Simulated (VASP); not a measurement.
# YIr2 (Fd-3m) in VASP: further runs, part 2 of 2

VASP 6.6.1. Earlier steps stand in the parts before.

**3. Single point, r2SCAN**

This run uses another cell than the first one, of 16.80 Å³/atom.

POSCAR

```
YIr2
1.0
    0.0000000000      3.6934749300      3.6934749300
    3.6934749300      0.0000000000      3.6934749300
    3.6934749300      3.6934749300      0.0000000000
Y Ir
2 4
Direct
    0.0000000000      0.0000000000      0.0000000000
    0.2500000000      0.2500000000      0.2500000000
    0.6250000000      0.6250000000      0.6250000000
    0.1250000000      0.6250000000      0.6250000000
    0.6250000000      0.6250000000      0.1250000000
    0.6250000000      0.1250000000      0.6250000000
```

INCAR.step1

```
PREC = Accurate
ENCUT = 520
ISMEAR = -1
SIGMA = 0.1
LREAL = F
LASPH = T
NELM = 60
NBANDS = 38
GGA = PE
ALGO = Normal
EDIFF = 1E-4
LWAVE = T
LCHARG = F
```

INCAR.step2

```
PREC = Accurate
ENCUT = 520
EDIFF = 1E-7
ISMEAR = -1
SIGMA = 0.1
LREAL = F
LASPH = T
NELM = 60
ALGO = Normal
ISIF = 2
LWAVE = F
LCHARG = F
METAGGA = R2SCAN
LMIXTAU = T
NBANDS = 38
ISTART = 1
```

KPOINTS

```
regular mesh
0
Gamma
  8 8 8
```

Potentials or basis: VASP PAW PBE potentials, release 64 (Y_sv, Ir).

The run is started by

```sh
> cat potpaw_PBE.64/Y_sv/POTCAR potpaw_PBE.64/Ir/POTCAR > POTCAR
> cp INCAR.step1 INCAR
> mpirun -np 1 vasp_std > vasp.out
> cp INCAR.step2 INCAR
> mpirun -np 1 vasp_std > vasp.out
```

OUTCAR:

```text
PREC = Accurate
   ENCUT = 520
   EDIFF = 1E-7
   ISMEAR = -1
   LREAL = F
   LASPH = T
   NELM = 60
   ISIF = 2
   METAGGA = R2SCAN
   ISTART = 1

 ion  position               nearest neighbor table
   1  0.000  0.000  0.000-   3 3.06   3 3.06   4 3.06   5 3.06   6 3.06   5 3.06   3 3.06   4 3.06
                             6 3.06   6 3.06   5 3.06   4 3.06   2 3.20   2 3.20   2 3.20   2 3.20
   2  0.250  0.250  0.250-   4 3.06   5 3.06   6 3.06   3 3.06   3 3.06   6 3.06   3 3.06   4 3.06
                             5 3.06   4 3.06   5 3.06   6 3.06   1 3.20   1 3.20   1 3.20   1 3.20
   3  0.625  0.625  0.625-   4 2.61   5 2.61   6 2.61   5 2.61   6 2.61   4 2.61   1 3.06   2 3.06
                             1 3.06   2 3.06   1 3.06   2 3.06
   4  0.125  0.625  0.625-   3 2.61   5 2.61   6 2.61   3 2.61   5 2.61   6 2.61   1 3.06   2 3.06
                             2 3.06   1 3.06   2 3.06   1 3.06
   5  0.625  0.625  0.125-   3 2.61   3 2.61   4 2.61   6 2.61   6 2.61   4 2.61   1 3.06   2 3.06
                             1 3.06   2 3.06   1 3.06   2 3.06
   6  0.625  0.125  0.625-   3 2.61   5 2.61   3 2.61   4 2.61   5 2.61   4 2.61   1 3.06   2 3.06
                             1 3.06   2 3.06   1 3.06   2 3.06

  LATTYP: Found a face centered cubic cell.
 ALAT       =     7.3869498600

  Lattice vectors:

 A1 = (   0.0000000000,   3.6934749300,   3.6934749300)
 A2 = (   3.6934749300,   0.0000000000,   3.6934749300)
 A3 = (   3.6934749300,   3.6934749300,   0.0000000000)

Analysis of symmetry for initial positions (statically):
=====================================================================
 Subroutine PRICEL returns:
 Original cell was already a primitive cell.

 Routine SETGRP: Setting up the symmetry group for a
 face centered cubic supercell.

 Subroutine GETGRP returns: Found 48 space group operations
 (whereof 24 operations were pure point group operations)
 out of a pool of 48 trial point group operations.

The static configuration has the point symmetry T_d .
 The point group associated with its full space group is O_h .

Analysis of symmetry for dynamics (positions and initial velocities):
=====================================================================
 Subroutine PRICEL returns:
[... 143 lines left out ...]
   METAGGA = R2SCAN    functional components
   LHFCALC =     F    Hartree Fock is set to
   AEXX    =    0.0000 exact exchange contribution
   IVDW    =     0    specifies the selected vdW correction
   LEPSILON=     F    determine dielectric tensor
   LRPA    =     F    only Hartree local field effects (RPA)
 non-spin polarized calculation
  energy-cutoff  :      520.00
  volume of cell :      100.77
 maximum number of plane-waves:      2733
   NGX = 19   NGY = 19   NGZ = 19

 number of electron      57.9999999 magnetization

 Free energy of the ion-electron system (eV)
  ---------------------------------------------------
  ext. energy  EPLUGINS =         0.00000000
  ---------------------------------------------------
  free energy    TOTEN  =      -255.17541137 eV

  energy without entropy =     -255.06538051  energy(sigma->0) =     -255.12039594

 E-fermi :   7.8484     XC(G=0): -13.7387

 val. band max:        7.8439814933   @ k =   0.2500   0.1250   0.0000
 cond. band min:       7.8759818365   @ k =  -0.1250   0.1250   0.0000
 fundamental gap:      0.0320003432
 Fermi energy:         7.8484044121

 k-point     1 :       0.0000    0.0000    0.0000
  band No.  band energies     occupation
      1     -35.9047      2.00000
      2     -35.7262      2.00000
      3     -15.5151      2.00000
      4     -15.5151      2.00000
      5     -15.5151      2.00000
      6     -15.0657      2.00000
[... 973 lines left out ...]
     37      11.4970      0.00000
     38      11.8536      0.00000

 [... further k-points ...]

------------------------ aborting loop because EDIFF is reached ----------------------------------------

  FORCE on cell =-STRESS in cart. coord.  units (eV):
  Direction    XX          YY          ZZ          XY          YZ          ZX
  --------------------------------------------------------------------------------------
  -------------------------------------------------------------------------------------
  Total       10.1695894     10.1695894     10.1695894     -0.0000000      0.0000000     -0.0000000
  in kB      161.6882791    161.6882791    161.6882791     -0.0000000      0.0000000     -0.0000000
  external PRESSURE =     161.6882791 kB  Pullay stress =       0.0000000 kB

 VOLUME and BASIS-vectors are now :
 -----------------------------------------------------------------------------
  energy-cutoff  :      520.00
  volume of cell :      100.77
      direct lattice vectors                 reciprocal lattice vectors
     0.000000000  3.693474930  3.693474930    -0.135373871  0.135373871  0.135373871
     3.693474930  0.000000000  3.693474930     0.135373871 -0.135373871  0.135373871
     3.693474930  3.693474930  0.000000000     0.135373871  0.135373871 -0.135373871

 POSITION                                       TOTAL-FORCE (eV/Angst)
 -----------------------------------------------------------------------------------
      0.00000      0.00000      0.00000        -0.000000     -0.000000      0.000000
      1.84674      1.84674      1.84674         0.000000     -0.000000     -0.000000
      4.61684      4.61684      4.61684         0.000000      0.000000     -0.000000
      4.61684      2.77011      2.77011         0.000000      0.000000     -0.000000
      2.77011      2.77011      4.61684         0.000000      0.000000     -0.000000
      2.77011      4.61684      2.77011         0.000000      0.000000     -0.000000
 -----------------------------------------------------------------------------------
    total drift:                                0.000000      0.000000      0.000000

  FREE ENERGIE OF THE ION-ELECTRON SYSTEM (eV)
  ---------------------------------------------------
  free  energy   TOTEN  =      -255.1754113728 eV

  energy  without entropy=     -255.0653805088  energy(sigma->0) =     -255.12039594
```

OSZICAR.step1:

```text
N       E                     dE             d eps       ncg     rms          rms(c)
DAV:   1     0.554413260053E+03    0.55441E+03   -0.26984E+04  2204   0.155E+03
DAV:   2    -0.121845517031E+02   -0.56660E+03   -0.54477E+03  2204   0.467E+02
DAV:   3    -0.522287036135E+02   -0.40044E+02   -0.37870E+02  3288   0.111E+02
DAV:   4    -0.552970263405E+02   -0.30683E+01   -0.30433E+01  3510   0.252E+01
DAV:   5    -0.553383760152E+02   -0.41350E-01   -0.41332E-01  2916   0.274E+00    0.657E+01
DAV:   6    -0.534798990035E+02    0.18585E+01   -0.58732E+00  2912   0.171E+01    0.294E+01
DAV:   7    -0.531194231050E+02    0.36048E+00   -0.31871E+00  3192   0.876E+00    0.209E+01
DAV:   8    -0.527868505129E+02    0.33257E+00   -0.15460E+00  3264   0.831E+00    0.475E+00
DAV:   9    -0.527863144795E+02    0.53603E-03   -0.78477E-02  2730   0.194E+00    0.172E+00
DAV:  10    -0.527830296871E+02    0.32848E-02   -0.12265E-02  2848   0.479E-01    0.220E-01
DAV:  11    -0.527831790931E+02   -0.14941E-03   -0.14052E-03  2848   0.239E-01    0.343E-01
DAV:  12    -0.527831339289E+02    0.45164E-04   -0.66110E-05  1566   0.573E-02
   1 F= -.52783134E+02 E0= -.52723535E+02  d E =-.119197E+00
```

It took 5.6 min on 1 thread of AMD EPYC 9R45 (Zen 5), shared host; peak memory 0.29 GiB.

What came out:

* Free energy: -255.1754 eV
* Pressure: 16.2 GPa
* Band gap on the k mesh: zero (bands 29 and 30 overlap by 0.64 eV)

Caveat: the cell stands under pressure; the PAW data sets were made with another functional, which shifts forces and pressure a little; spin-orbit coupling is left out, which moves the levels of the heavy elements.

**4. Single point, r2SCAN**

This run uses another cell than the first one, of 17.15 Å³/atom.

POSCAR: that of step 3 with these lines changed.

```diff
@@ -2,5 +2,5 @@
 1.0
-    0.0000000000      3.6934749300      3.6934749300
-    3.6934749300      0.0000000000      3.6934749300
-    3.6934749300      3.6934749300      0.0000000000
+    0.0000000000      3.7194861700      3.7194861700
+    3.7194861700      0.0000000000      3.7194861700
+    3.7194861700      3.7194861700      0.0000000000
 Y Ir
```

INCAR.step1

```
PREC = Accurate
ENCUT = 520
ISMEAR = -1
SIGMA = 0.1
LREAL = False
LASPH = True
NELM = 60
NBANDS = 38
GGA = PE
ALGO = Normal
EDIFF = 1E-4
LWAVE = True
LCHARG = False
```

INCAR.step2

```
PREC = Accurate
ENCUT = 520
EDIFF = 1E-7
ISMEAR = -1
SIGMA = 0.1
LREAL = False
LASPH = True
NELM = 60
ALGO = Normal
ISIF = 2
LWAVE = False
LCHARG = False
METAGGA = R2SCAN
LMIXTAU = True
NBANDS = 38
ISTART = 1
```

KPOINTS is that of step 3.

The run is started by

```sh
> cat potpaw_PBE.64/Y_sv/POTCAR potpaw_PBE.64/Ir/POTCAR > POTCAR
> cp INCAR.step1 INCAR
> mpirun -np 1 vasp_std > vasp.out
> cp INCAR.step2 INCAR
> mpirun -np 1 vasp_std > vasp.out
```

Wall time 5 min (1 thread of AMD EPYC 9R45 (Zen 5), shared host); peak memory 0.3 GiB.

The run converged. Its results:

* Free energy: -255.3529 eV
* Pressure: 10.4 GPa
* Band gap on the k mesh: zero (bands 29 and 30 overlap by 0.62 eV)

Levels at points of the mesh, in eV from the Fermi level:
```csv
k point,band 25,band 26,band 27,band 28,band 29,band 30,band 31,band 32,band 33,band 34
"(0.00, 0.00, 0.00)",-0.76,-0.76,-0.72,-0.72,-0.04,-0.04,-0.04,1.20,2.54,2.54
"(0.50, 0.00, 0.00)",-0.92,-0.92,-0.92,-0.33,-0.33,1.16,1.16,1.20,1.84,1.84
"(0.50, 0.50, 0.00)",-2.73,-2.73,-0.70,-0.70,-0.59,-0.59,0.74,0.74,2.82,2.82
```

Caveat: the cell stands under pressure; the PAW data sets were made with another functional, which shifts forces and pressure a little; spin-orbit coupling is left out, which moves the levels of the heavy elements.

**5. Single point, r2SCAN**

This run uses another cell than the first one, of 17.51 Å³/atom.

POSCAR: that of step 4 with these lines changed.

```diff
@@ -2,5 +2,5 @@
 1.0
-    0.0000000000      3.7194861700      3.7194861700
-    3.7194861700      0.0000000000      3.7194861700
-    3.7194861700      3.7194861700      0.0000000000
+    0.0000000000      3.7451386100      3.7451386100
+    3.7451386100      0.0000000000      3.7451386100
+    3.7451386100      3.7451386100      0.0000000000
 Y Ir
```

INCAR.step1

```
PREC = Accurate
ENCUT = 520
ISMEAR = -1
SIGMA = 0.1
LREAL = F
LASPH = T
NELM = 80
NBANDS = 38
GGA = PE
ALGO = Normal
EDIFF = 1E-4
LWAVE = T
LCHARG = F
```

INCAR.step2

```
PREC = Accurate
ENCUT = 520
EDIFF = 1E-7
ISMEAR = -1
SIGMA = 0.1
LREAL = F
LASPH = T
NELM = 80
ALGO = Normal
ISIF = 2
LWAVE = F
LCHARG = F
METAGGA = R2SCAN
LMIXTAU = T
NBANDS = 38
ISTART = 1
```

KPOINTS is that of step 4.

The run is started by

```sh
> cat potpaw_PBE.64/Y_sv/POTCAR potpaw_PBE.64/Ir/POTCAR > POTCAR
> cp INCAR.step1 INCAR
> mpirun -np 1 vasp_std > vasp.out
> cp INCAR.step2 INCAR
> mpirun -np 1 vasp_std > vasp.out
```

It took 5.8 min on 1 thread of AMD EPYC 9R45 (Zen 5), shared host; peak memory 0.3 GiB.

It converged, with:

| Item | Value |
| --- | --- |
| Free energy | -255.4577 eV |
| Pressure | 5.3 GPa |
| Band gap on the k mesh | zero (bands 29 and 30 overlap by 0.61 eV) |

Levels at points of the mesh, in eV from the Fermi level:
| k point | band 27 | band 28 | band 29 | band 30 | band 31 | band 32 |
| --- | --- | --- | --- | --- | --- | --- |
| (0.00, 0.00, 0.00) | -0.71 | -0.71 | -0.04 | -0.04 | -0.04 | 1.16 |
| (0.50, 0.00, 0.00) | -0.89 | -0.33 | -0.33 | 1.17 | 1.17 | 1.18 |
| (0.50, 0.50, 0.00) | -0.68 | -0.68 | -0.58 | -0.58 | 0.73 | 0.73 |

Caveat: the cell stands under pressure; the PAW data sets were made with another functional, which shifts forces and pressure a little; spin-orbit coupling is left out, which moves the levels of the heavy elements.

**6. Single point, r2SCAN**

POSCAR: that of step 5 with these lines changed.

```diff
@@ -2,5 +2,5 @@
 1.0
-    0.0000000000      3.7451386100      3.7451386100
-    3.7451386100      0.0000000000      3.7451386100
-    3.7451386100      3.7451386100      0.0000000000
+    0.0000000000      3.7704443700      3.7704443700
+    3.7704443700      0.0000000000      3.7704443700
+    3.7704443700      3.7704443700      0.0000000000
 Y Ir
```

INCAR.step1

```
  PREC = Accurate
  ENCUT = 520
  ISMEAR = -1
  SIGMA = 0.1
  LREAL = False
  LASPH = True
  NELM = 100
  NBANDS = 38
  GGA = PE
  ALGO = Normal
  EDIFF = 1E-4
  LWAVE = True
  LCHARG = False
```

INCAR.step2

```
  PREC = Accurate
  ENCUT = 520
  EDIFF = 1E-7
  ISMEAR = -1
  SIGMA = 0.1
  LREAL = False
  LASPH = True
  NELM = 100
  ALGO = Normal
  ISIF = 2
  LWAVE = False
  LCHARG = False
  METAGGA = R2SCAN
  LMIXTAU = True
  NBANDS = 38
  ISTART = 1
```

KPOINTS

```
Automatic mesh
0
Gamma
  8 8 8
```

Potentials or basis: VASP PAW PBE potentials, release 64 (Y_sv, Ir).

The run is started by

```sh
> cat potpaw_PBE.64/Y_sv/POTCAR potpaw_PBE.64/Ir/POTCAR > POTCAR
> cp INCAR.step1 INCAR
> mpirun -np 1 vasp_std > vasp.out
> cp INCAR.step2 INCAR
> mpirun -np 1 vasp_std > vasp.out
```

Wall time 5.5 min (1 thread of AMD EPYC 9R45 (Zen 5), shared host); peak memory 0.3 GiB.

Results (log left out):

```yaml
Free_energy: -255.4976 eV
Pressure: 0.7 GPa
Band_gap_on_the_k_mesh: zero (bands 29 and 30 overlap by 0.60 eV)
```

Levels at points of the mesh, in eV from the Fermi level:
```
           k point  band 25  band 26  band 27  band 28  band 29  band 30  band 31  band 32  band 33  band 34
(0.00, 0.00, 0.00)    -0.73    -0.73    -0.69    -0.69    -0.04    -0.04    -0.04     1.12     2.36     2.36
(0.50, 0.00, 0.00)    -0.88    -0.87    -0.87    -0.33    -0.33     1.15     1.18     1.18     1.79     1.79
(0.50, 0.50, 0.00)    -2.61    -2.61    -0.67    -0.67    -0.57    -0.57     0.71     0.71     2.73     2.73
```

Caveat: the PAW data sets were made with another functional, which shifts forces and pressure a little; spin-orbit coupling is left out, which moves the levels of the heavy elements.

**7. Overview**

| cell | k mesh | gap on the mesh (eV) | pressure (GPa) |
| --- | --- | --- | --- |
| a = 5.332 Å, angles 60.0°, 6 atoms | 7 × 7 × 7 | none | 0.7 |
| a = 5.223 Å, angles 60.0°, 6 atoms | 8 × 8 × 8 | none | 16.2 |
| a = 5.260 Å, angles 60.0°, 6 atoms | 8 × 8 × 8 | none | 10.4 |
| a = 5.296 Å, angles 60.0°, 6 atoms | 8 × 8 × 8 | none | 5.3 |
| a = 5.332 Å, angles 60.0°, 6 atoms | 8 × 8 × 8 | none | 0.7 |

Alike in all rows: task single point; level r2SCAN; potentials or basis VASP PAW PBE potentials, release 64 (Y_sv, Ir); no spin polarisation; cutoff (eV) 520; smearing fermi-dirac 0.1 eV.

Caveats: the PAW data sets were made with another functional, which shifts forces and pressure a little; spin-orbit coupling is left out, which moves the levels of the heavy elements; the cell stands under pressure (at least some runs).

Total energies depend on the potentials used, so only differences within one code and one set of settings carry meaning.

The gap in the log of VASP goes by the Fermi energy; the results here count the filled bands.